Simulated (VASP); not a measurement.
Input of a VASP 6.6.1 run:

The input INCAR:

```
SYSTEM = TiCd
PREC     = Accurate       ! precision mode
ENCUT    = 520            ! plane-wave cutoff, eV
EDIFF    = 1E-7           ! SCF threshold, eV
ISMEAR   = -1             ! smearing method
SIGMA    = 0.08           ! smearing width, eV
LREAL    = .FALSE.        ! projectors in reciprocal space
LASPH    = .TRUE.         ! aspherical terms in the spheres
NELM     = 80             ! most SCF steps
ALGO     = Normal         ! electronic algorithm
ISIF     = 2              ! what is computed and relaxed
LWAVE    = .FALSE.        ! write WAVECAR
LCHARG   = .TRUE.         ! write CHGCAR
GGA      = PS             ! functional
LELF     = .TRUE.         ! ELF
LVHAR    = .TRUE.       
NBANDS   = 32             ! bands
```

Contents of KPOINTS:

```
Automatic mesh
0
G
  11 11 4
  0 0 0
```

POSCAR

```
TiCd
1.0
    2.9620800000      0.0000000000      0.0000000000
    0.0000000000      2.9620800000      0.0000000000
    0.0000000000      0.0000000000      8.9540000000
Ti Cd
2 2
Direct
    0.0000000000      0.5000000000      0.6080000000
    0.5000000000      0.0000000000      0.3920000000
    0.0000000000      0.5000000000      0.1300000000
    0.5000000000      0.0000000000      0.8700000000
```

Potentials or basis: VASP PAW PBE potentials, release 64 (Ti_sv, Cd).

Run with:

```sh
$ cat potpaw_PBE.64/Ti_sv/POTCAR potpaw_PBE.64/Cd/POTCAR > POTCAR
$ mpirun -np 1 vasp_std > vasp.out
```

(1) What does it give for the largest force?

(2) Predict the pressure.

(3) What does it give for the band gap on the k mesh?

Answers

(1) 0.238 eV/Å.

(2) -6.1 GPa.

(3) zero (bands 24 and 25 overlap by 0.51 eV).

Caveat: the cell differs from its parent crystal (equal xx and yy strain of +2 %); the PAW data sets were made with another functional, which shifts forces and pressure a little.

The PBEsol single point behind this (4 atoms in its input) needed 3 min of wall time on one MPI rank of Intel Xeon Platinum 8259CL (Skylake/Cascade Lake). The host was shared with other jobs, which can slow a run.
